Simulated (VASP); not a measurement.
**Gap, carriers and strain in Ca2Ge (Fm-3m)**

Wanted: where the band edges of Ca2Ge lie, how heavy the carriers are and how strain moves the gap. The start is a computed cell from the Materials Project.

Program: VASP 6.6.1. Level of theory: LDA; plane waves and PAW (Ca_sv, Ge_d), in the first sound run; inputs show where later runs differ. Results are calculated unless marked as measured.

### 1. Starting point

It takes space group Fm-3m (No. 225, cubic). The conventional cell has a = 7.187 Å, b = 7.187 Å, c = 7.187 Å, α = 90.00°, β = 90.00°, γ = 90.00°. Ca has 4 Ge at 3.11 Å nearest. Nearest to Ge lie 8 Ca at 3.11 Å. Farther neighbours are not listed.

As a file:

```cif
data_structure
_symmetry_space_group_name_H-M 'Fm-3m'
_symmetry_Int_Tables_number 225
_cell_length_a 7.1874
_cell_length_b 7.1874
_cell_length_c 7.1874
_cell_angle_alpha 90.000
_cell_angle_beta 90.000
_cell_angle_gamma 90.000
_cell_volume 371.29
loop_
_atom_site_label
_atom_site_type_symbol
_atom_site_symmetry_multiplicity
_atom_site_Wyckoff_symbol
_atom_site_fract_x
_atom_site_fract_y
_atom_site_fract_z
_atom_site_occupancy
Ca1 Ca 8 c 0.25000 0.25000 0.75000 1
Ge1 Ge 4 a 0.00000 0.00000 0.00000 1
```

### 2. Relaxation of the atoms

The cell is kept as given; the atoms are relaxed first, so that no residual force shifts the band edges.

Input file INCAR:

```
SYSTEM = Ca2Ge
PREC = Accurate
ENCUT = 410
EDIFF = 1E-06
NELM = 100
ISMEAR = 0
SIGMA = 0.02
LREAL = .FALSE.
ALGO = Normal
GGA = CA
NBANDS = 23
LORBIT = 11
LWAVE = .FALSE.
LCHARG = .FALSE.
KPAR = 4
IBRION = 2
NSW = 40
ISIF = 2
EDIFFG = -0.005
```

Input file POSCAR:

```
Ca2Ge
1.0
    0.0000000000      3.5937050000      3.5937050000
    3.5937050000      0.0000000000      3.5937050000
    3.5937050000      3.5937050000      0.0000000000
Ca Ge
2 1
Direct
    0.7500000000      0.7500000000      0.7500000000
    0.2500000000      0.2500000000      0.2500000000
    0.0000000000      0.0000000000      0.0000000000
```

Input file KPOINTS:

```
Automatic mesh
0
Gamma
8 8 8
0 0 0
```

The projector-augmented-wave data sets are Ca_sv and Ge_d (LDA family, release 64).

Run with:

```console
mpirun -np 4 vasp_std
```

Output:

```text
[banner, memory and clock lines left out]
running    4 mpi-ranks, on    1 nodes
 distrk:  each k-point on    1 cores,    4 groups
 distr:  one band on    1 cores,    1 groups

 POSCAR found type information on POSCAR CaGe
 POSCAR found :  2 types and       3 ions
 LDA part: xc-table for (Slater(with rela. corr.)+CA(PZ))
 , standard interpolation
 POSCAR, INCAR and KPOINTS ok, starting setup
 FFT: planning ... GRIDC
 FFT: planning ... GRID_SOFT
 FFT: planning ... GRID
 WAVECAR not read
 entering main loop
       N       E                     dE             d eps       ncg     rms          rms(c)
DAV:   1     0.295865908798E+03    0.29587E+03   -0.15639E+04  1474   0.203E+03
DAV:   2     0.216069413115E+02   -0.27426E+03   -0.26851E+03  1348   0.575E+02
DAV:   3    -0.792412260428E+01   -0.29531E+02   -0.29364E+02  1663   0.138E+02
DAV:   4    -0.121713102711E+02   -0.42472E+01   -0.42341E+01  2640   0.374E+01
DAV:   5    -0.122416753537E+02   -0.70365E-01   -0.70346E-01  1663   0.499E+00    0.563E+00
DAV:   6    -0.116432684354E+02    0.59841E+00   -0.12544E+00  1876   0.493E+00    0.297E+00
DAV:   7    -0.115336853767E+02    0.10958E+00   -0.41715E-01  1901   0.352E+00    0.786E-01
DAV:   8    -0.115291073597E+02    0.45780E-02   -0.57306E-02  1768   0.283E+00    0.147E-01
DAV:   9    -0.115288027492E+02    0.30461E-03   -0.10936E-02  1840   0.108E+00    0.121E-01
DAV:  10    -0.115286867019E+02    0.11605E-03   -0.25482E-03  1901   0.288E-01    0.297E-02
DAV:  11    -0.115286563104E+02    0.30391E-04   -0.19960E-04  1800   0.755E-02    0.662E-03
DAV:  12    -0.115286564912E+02   -0.18082E-06   -0.24743E-05  1752   0.226E-02    0.415E-03
DAV:  13    -0.115286563194E+02    0.17184E-06   -0.28183E-06  1511   0.182E-02
   1 F= -.11528656E+02 E0= -.11528656E+02  d E =-.115287E+02
 curvature:   0.00 expect dE= 0.000E+00 dE for cont linesearch  0.000E+00
 trial: gam= 0.00000 g(F)=  0.509E-48 g(S)=  0.000E+00 ort = 0.000E+00 (trialstep = 0.100E+01)
 search vector abs. value=  0.100E-09
 reached required accuracy - stopping structural energy minimisation
```

Elapsed: 33 s, on 4 MPI ranks of AMD EPYC 7R43, shared host; peak memory 0.64 GiB.

The logs omit lines about the potential files and the build; timing stands in the text.

From OUTCAR (step 2):

```text
ion  position               nearest neighbor table
   1  0.750  0.750  0.750-
   2  0.250  0.250  0.250-
   3  0.000  0.000  0.000-

  LATTYP: Found a face centered cubic cell.
 ALAT       =     7.1874100000

 Subroutine GETGRP returns: Found 48 space group operations
 (whereof 48 operations were pure point group operations)

The static configuration has the point symmetry O_h .

 Found     29 irreducible k-points:

   k-points           NKPTS =     29   k-points in BZ     NKDIM =     29   number of bands    NBANDS=     23

   dimension x,y,z NGX =    36 NGY =   36 NGZ =   36
   dimension x,y,z NGXF=    72 NGYF=   72 NGZF=   72

   ENCUT  =  410.0 eV  30.13 Ry    5.49 a.u.   8.39  8.39  8.39*2*pi/ulx,y,z

   NELECT =      34.0000    total number of electrons

 k-points in reciprocal lattice and weights: Automatic mesh
   0.00000000  0.00000000  0.00000000       0.002
   0.12500000  0.00000000  0.00000000       0.016
   0.25000000  0.00000000  0.00000000       0.016
   0.37500000  0.00000000  0.00000000       0.016
   0.50000000  0.00000000  0.00000000       0.008
   0.12500000  0.12500000  0.00000000       0.012
   0.25000000  0.12500000  0.00000000       0.047
   0.37500000  0.12500000  0.00000000       0.047
   0.50000000  0.12500000  0.00000000       0.047
[...]
-0.37500000  0.50000000  0.12500000       0.023
  -0.25000000  0.50000000  0.25000000       0.012

 average (electrostatic) potential at core
       1 -47.1855       2 -47.1855       3 -75.9792

 E-fermi :   2.1326

 k-point     1 :       0.0000    0.0000    0.0000
  band No.  band energies     occupation
    ...
     13     -19.4492      2.00000
     14      -5.2990      2.00000
     15       1.6012      2.00000
     16       1.6012      2.00000
     17       1.6012      2.00000
     18       3.1856      0.00000
     19       3.8122      0.00000
     20       3.8122      0.00000
     21       6.9557      0.00000
     22       6.9557      0.00000
    ...

 k-point     2 :       0.1250    0.0000    0.0000
  band No.  band energies     occupation
    ...
     13     -19.4545      2.00000
     14      -5.2255      2.00000
     15       1.1785      2.00000
     16       1.6474      2.00000
     17       1.6474      2.00000
     18       3.8060      0.00000
     19       3.8570      0.00000
     20       3.8570      0.00000
     21       6.3727      0.00000
     22       6.6347      0.00000
    ...

 k-point     3 :       0.2500    0.0000    0.0000
  band No.  band energies     occupation
    ...
     13     -19.4694      2.00000
     14      -5.0384      2.00000
     15       0.5936      2.00000
     16       1.7613      2.00000
     17       1.7613      2.00000
     18       4.0022      0.00000
     19       4.0022      0.00000
     20       4.7041      0.00000
     21       5.7421      0.00000
     22       6.1204      0.00000
    ...

  Total       -1.5176641     -1.5176641     -1.5176641      0.0000000      0.0000000     -0.0000000
  in kB      -26.1956386    -26.1956386    -26.1956386      0.0000000      0.0000000     -0.0000000
  external PRESSURE =     -26.1956386 kB  Pullay stress =       0.0000000 kB

  energy-cutoff  :      410.00
  volume of cell :       92.82
      direct lattice vectors                 reciprocal lattice vectors
     0.000000000  3.593705000  3.593705000    -0.139132177  0.139132177  0.139132177
     3.593705000  0.000000000  3.593705000     0.139132177 -0.139132177  0.139132177
     3.593705000  3.593705000  0.000000000     0.139132177  0.139132177 -0.139132177

 POSITION                                       TOTAL-FORCE (eV/Angst)
 -----------------------------------------------------------------------------------
      5.39056      5.39056      5.39056        -0.000000     -0.000000     -0.000000
      1.79685      1.79685      1.79685         0.000000      0.000000      0.000000
      0.00000      0.00000      0.00000         0.000000     -0.000000     -0.000000
 -----------------------------------------------------------------------------------
    total drift:                                0.000000      0.000000      0.000000

  FREE ENERGIE OF THE ION-ELECTRON SYSTEM (eV)
  ---------------------------------------------------
  free  energy   TOTEN  =       -11.5286563194 eV

  energy  without entropy=      -11.5286563194  energy(sigma->0) =      -11.52865632

 reached required accuracy - stopping structural energy minimisation

 total charge
# of ion       s       p       d       tot
------------------------------------------
    1        2.061   5.838   0.230   8.130
    2        2.061   5.838   0.230   8.130
    3        1.134   1.284   9.952  12.370
--------------------------------------------------
tot          5.257  12.960  10.412  28.630

[... 3 further parts left out ...]
```

The gap is read on the k-mesh alone, so it is an upper bound where the band edges lie off the mesh. The run keeps the 48 symmetry operations of its start, so it cannot find a distortion of lower symmetry.

The forces vanish from the start, and no atom moves.

This step gave:

| Quantity | Value |
| --- | --- |
| SCF cycles | 13 |
| electrons | 34 |
| bands | 23 |
| irreducible k-points | 29 |
| symmetry operations | 48 |
| free energy (TOTEN) | -11.53 eV |
| Fermi energy | 2.133 eV |
| pressure | -2.620 GPa |
| metallic | no |
| valence top at k | 0.5, 0.5, 0 |
| conduction bottom at k | 0.5, 0.5, 0 |
| least direct gap at k | 0.5, 0.5, 0 |
| gap on the k-mesh | 0.5449 eV |
| least direct gap on the k-mesh | 0.5449 eV |

### 3. Bands on a dense mesh

A dense even mesh and a path are solved together, since either alone can miss a band edge.

Edit INCAR of step 2 so:

```diff
@@ -10,3 +10,3 @@
 GGA = CA
-NBANDS = 23
+NBANDS = 30
 LORBIT = 11
@@ -15,5 +15,2 @@
 KPAR = 4
-IBRION = 2
-NSW = 40
 ISIF = 2
-EDIFFG = -0.005
```

POSCAR is that of step 2.

Input file KPOINTS:

```
Automatic mesh
0
Gamma
10 10 10
0 0 0
```

Input file KPOINTS_OPT:

```
Line mode
24
Line-mode
Reciprocal
  0.00000000   0.00000000   0.00000000 GAMMA
  0.50000000   0.00000000   0.50000000 X

  0.50000000   0.00000000   0.50000000 X
  0.50000000   0.25000000   0.75000000 W

  0.50000000   0.25000000   0.75000000 W
  0.37500000   0.37500000   0.75000000 K

  0.37500000   0.37500000   0.75000000 K
  0.00000000   0.00000000   0.00000000 GAMMA

  0.00000000   0.00000000   0.00000000 GAMMA
  0.50000000   0.50000000   0.50000000 L

  0.50000000   0.50000000   0.50000000 L
  0.62500000   0.25000000   0.62500000 U

  0.62500000   0.25000000   0.62500000 U
  0.50000000   0.25000000   0.75000000 W

  0.50000000   0.25000000   0.75000000 W
  0.50000000   0.50000000   0.50000000 L

  0.50000000   0.50000000   0.50000000 L
  0.37500000   0.37500000   0.75000000 K

  0.62500000   0.25000000   0.62500000 U
  0.50000000   0.00000000   0.50000000 X
```

Run with:

```console
mpirun -np 4 vasp_std
```

Output:

```text
[... set-up lines as in an earlier step ...]
 entering main loop
       N       E                     dE             d eps       ncg     rms          rms(c)
DAV:   1     0.319698237534E+03    0.31970E+03   -0.14492E+04  3314   0.155E+03
DAV:   2     0.294442682526E+02   -0.29025E+03   -0.27923E+03  2880   0.541E+02
DAV:   3    -0.737134941983E+01   -0.36816E+02   -0.36418E+02  3528   0.118E+02
DAV:   4    -0.121791584303E+02   -0.48078E+01   -0.47745E+01  5472   0.352E+01
DAV:   5    -0.122428810569E+02   -0.63723E-01   -0.63715E-01  3324   0.380E+00    0.558E+00
DAV:   6    -0.116453389759E+02    0.59754E+00   -0.55501E-01  3818   0.373E+00    0.288E+00
DAV:   7    -0.115349035722E+02    0.11044E+00   -0.27090E-01  3360   0.265E+00    0.851E-01
DAV:   8    -0.115296339361E+02    0.52696E-02   -0.46350E-02  3940   0.252E+00    0.157E-01
DAV:   9    -0.115288634004E+02    0.77054E-03   -0.53736E-03  3980   0.858E-01    0.100E-01
DAV:  10    -0.115288685232E+02   -0.51228E-05   -0.63513E-04  3440   0.179E-01    0.287E-02
DAV:  11    -0.115288268454E+02    0.41678E-04   -0.73502E-05  3354   0.505E-02    0.137E-02
DAV:  12    -0.115288188886E+02    0.79567E-05   -0.22699E-05  3518   0.353E-02    0.296E-03
DAV:  13    -0.115288190283E+02   -0.13973E-06   -0.24505E-06  3058   0.777E-03
   1 F= -.11528819E+02 E0= -.11528819E+02  d E =-.379403E-26
 Start KPOINTS_OPT (optional k-point list driver)
k-point batch [1-47\240]
       N       E                     dE             ncg
DAV:   1    -0.128356156034E+05   -0.43869E+05     3326
DAV:   2    -0.261271377226E+05   -0.13292E+05     2902
DAV:   3    -0.278615881301E+05   -0.17345E+04     4258
DAV:   4    -0.279870867198E+05   -0.12550E+03     4700
DAV:   5    -0.279903677171E+05   -0.32810E+01     3822
DAV:   6    -0.279904101129E+05   -0.42396E-01     4120
DAV:   7    -0.279904116769E+05   -0.15640E-02     3856
DAV:   8    -0.279904117174E+05   -0.40494E-04     4036
DAV:   9    -0.279904117183E+05   -0.93845E-06     2320
[...]
k-point batch [236-240\240]
       N       E                     dE             ncg
DAV:   1     0.343739113906E+05   -0.57183E+04      340
DAV:   2     0.329710169992E+05   -0.14029E+04      300
DAV:   3     0.327939842295E+05   -0.17703E+03      442
DAV:   4     0.327816781822E+05   -0.12306E+02      512
DAV:   5     0.327813471867E+05   -0.33100E+00      394
DAV:   6     0.327813438037E+05   -0.33830E-02      400
DAV:   7     0.327813436594E+05   -0.14434E-03      408
DAV:   8     0.327813436549E+05   -0.44283E-05      472
DAV:   9     0.327813436549E+05   -0.37231E-07      240
```

Elapsed: 3.7 min, on 4 MPI ranks; peak memory 0.98 GiB.

OUTCAR, selected parts (step 3):

```text
The static configuration has the point symmetry O_h .

 Found     47 irreducible k-points:

   k-points           NKPTS =     47   k-points in BZ     NKDIM =     47   number of bands    NBANDS=     30

   NELECT =      34.0000    total number of electrons

 E-fermi :   2.1464

 k-point     1 :       0.0000    0.0000    0.0000
  band No.  band energies     occupation
    ...
     13     -19.4494      2.00000
     14      -5.2995      2.00000
     15       1.6008      2.00000
     16       1.6008      2.00000
     17       1.6008      2.00000
     18       3.1855      0.00000
     19       3.8121      0.00000
     20       3.8121      0.00000
     21       6.9555      0.00000
     22       6.9555      0.00000
    ...

 k-point     2 :       0.1000    0.0000    0.0000
  band No.  band energies     occupation
    ...
     13     -19.4528      2.00000
     14      -5.2518      2.00000
     15       1.3006      2.00000
     16       1.6310      2.00000
     17       1.6310      2.00000
     18       3.6155      0.00000
     19       3.8405      0.00000
     20       3.8405      0.00000
     21       6.5301      0.00000
     22       6.7331      0.00000
    ...

  Total       -1.5206809     -1.5206809     -1.5206809      0.0000000      0.0000000     -0.0000000
  in kB      -26.2477089    -26.2477089    -26.2477089      0.0000000      0.0000000     -0.0000000
  external PRESSURE =     -26.2477089 kB  Pullay stress =       0.0000000 kB

 POSITION                                       TOTAL-FORCE (eV/Angst)
 -----------------------------------------------------------------------------------
      5.39056      5.39056      5.39056         0.000000      0.000000      0.000000
      1.79685      1.79685      1.79685        -0.000000     -0.000000     -0.000000
      0.00000      0.00000      0.00000         0.000000     -0.000000      0.000000
 -----------------------------------------------------------------------------------
    total drift:                                0.000000      0.000000      0.000000

  FREE ENERGIE OF THE ION-ELECTRON SYSTEM (eV)
  ---------------------------------------------------
  free  energy   TOTEN  =       -11.5288190283 eV

  energy  without entropy=      -11.5288190283  energy(sigma->0) =      -11.52881903

 total charge
# of ion       s       p       d       tot
------------------------------------------
    1        2.061   5.838   0.230   8.130
    2        2.061   5.838   0.230   8.130
    3        1.134   1.284   9.952  12.370
--------------------------------------------------
tot          5.257  12.960  10.412  28.629

[... 6 parts as in an earlier step ...]

[... 6 further parts left out ...]
```

This step gave:

| Quantity | Value |
| --- | --- |
| bands | 30 |
| irreducible k-points | 47 |
| Fermi energy | 2.146 eV |
| pressure | -2.625 GPa |
| least gap on mesh and path | 0.5452 eV |
| least direct gap on mesh and path | 0.5452 eV |
| valence top at k | 0.5, 0, 0.5 |
| conduction bottom at k | 0.5, 0, 0.5 |
| least direct gap at k | 0.5, 0, 0.5 |

Electronic bands along the path, in eV, zero at the valence-band top; v1 is the highest filled band, c1 the lowest empty one:

```
          point     v4     v3     v2     v1    c1    c2    c3    c4
              Γ  -7.30  -0.40  -0.40  -0.40  1.18  1.81  1.81  4.95
0.48 of the way  -6.98  -1.51  -0.21  -0.21  1.53  2.08  2.94  3.35
              X  -6.58  -1.99   0.00   0.00  0.55  1.64  2.45  3.81
0.52 of the way  -6.58  -1.77  -0.52  -0.20  0.88  2.08  2.53  3.59
              W  -6.58  -1.24  -1.24  -0.31  1.12  2.52  2.52  3.37
0.48 of the way  -6.59  -1.50  -0.99  -0.19  1.07  2.39  2.61  3.31
              K  -6.60  -1.60  -0.93  -0.01  0.97  2.31  2.64  3.26
0.48 of the way  -6.91  -1.53  -0.46  -0.17  1.89  2.12  3.18  3.54
              Γ  -7.30  -0.40  -0.40  -0.40  1.18  1.81  1.81  4.95
0.52 of the way  -7.02  -1.45  -0.23  -0.23  2.02  2.02  2.74  3.70
              L  -6.75  -1.95  -0.08  -0.08  2.40  2.40  2.52  2.91
0.52 of the way  -6.68  -1.72  -0.68  -0.05  1.55  2.58  2.74  3.18
              U  -6.60  -1.60  -0.93  -0.01  0.97  2.31  2.64  3.26
0.52 of the way  -6.59  -1.50  -0.99  -0.19  1.07  2.39  2.61  3.31
              W  -6.58  -1.24  -1.24  -0.31  1.12  2.52  2.52  3.37
0.48 of the way  -6.66  -1.65  -0.79  -0.09  1.45  2.54  2.83  3.02
              L  -6.75  -1.95  -0.08  -0.08  2.40  2.40  2.52  2.91
0.48 of the way  -6.69  -1.76  -0.61  -0.05  1.63  2.55  2.77  3.21
              K  -6.60  -1.60  -0.93  -0.01  0.97  2.31  2.64  3.26
      jump to U  -6.60  -1.60  -0.93  -0.01  0.97  2.31  2.64  3.26
0.52 of the way  -6.58  -1.90  -0.33   0.00  0.69  1.87  2.49  3.67
              X  -6.58  -1.99   0.00   0.00  0.55  1.64  2.45  3.81
```

Of the projections kept (Ca, Ge), the largest for each band there; the rest of the weight can lie on other orbitals:

| point | v4 | v3 | v2 | v1 | c1 | c2 | c3 | c4 |
| --- | --- | --- | --- | --- | --- | --- | --- | --- |
| Γ | Ge 0.94 | Ge 0.55 | Ge 0.55 | Ge 0.55 | Ge 0.73 | Ca 0.97 | Ca 0.97 | Ca 0.95 |
| X | Ge 0.95 | Ge 0.57 | Ge 0.76 | Ge 0.76 | Ca 0.94 | Ca 0.95 | Ca 1.00 | Ca 0.99 |
| W | Ge 0.95 | Ge 0.61 | Ge 0.61 | Ge 0.75 | Ca 0.75 | Ca 0.94 | Ca 0.94 | Ca 0.97 |
| K | Ge 0.95 | Ge 0.59 | Ge 0.66 | Ge 0.72 | Ca 0.87 | Ca 0.86 | Ca 0.99 | Ca 0.97 |
| Γ | Ge 0.94 | Ge 0.55 | Ge 0.55 | Ge 0.55 | Ge 0.73 | Ca 0.97 | Ca 0.97 | Ca 0.95 |
| L | Ge 0.94 | Ge 0.62 | Ge 0.63 | Ge 0.63 | Ca 0.96 | Ca 0.96 | Ca 0.74 | Ca 0.85 |

At this level the gap is 0.55 eV. At -2.6 GPa the cell is away from the equilibrium volume of this level: left free, it would shrink.

[end of part 1 of 9]

[Lines on the potential files, build, host, timing and source positions are cut from VASP's logs without a mark.]

[Logs are printed without paths, hosts, clocks, repeated set-up lines and the standing remarks that a program may print on its own settings, such as how far it seeks lower states.]

[Hosts, paths, dates, database ids (printed as entryN), source tags and the programs' standing remarks are cut or masked in the printed files.]

[In band tables of VASP the shares of atoms and orbitals are scaled to a sum of 1 inside the atoms' spheres.]

[Gaps and slopes under strain along one axis are those of the sampled path and mesh points; where strain splits equal valleys, another of them can be the edge.]
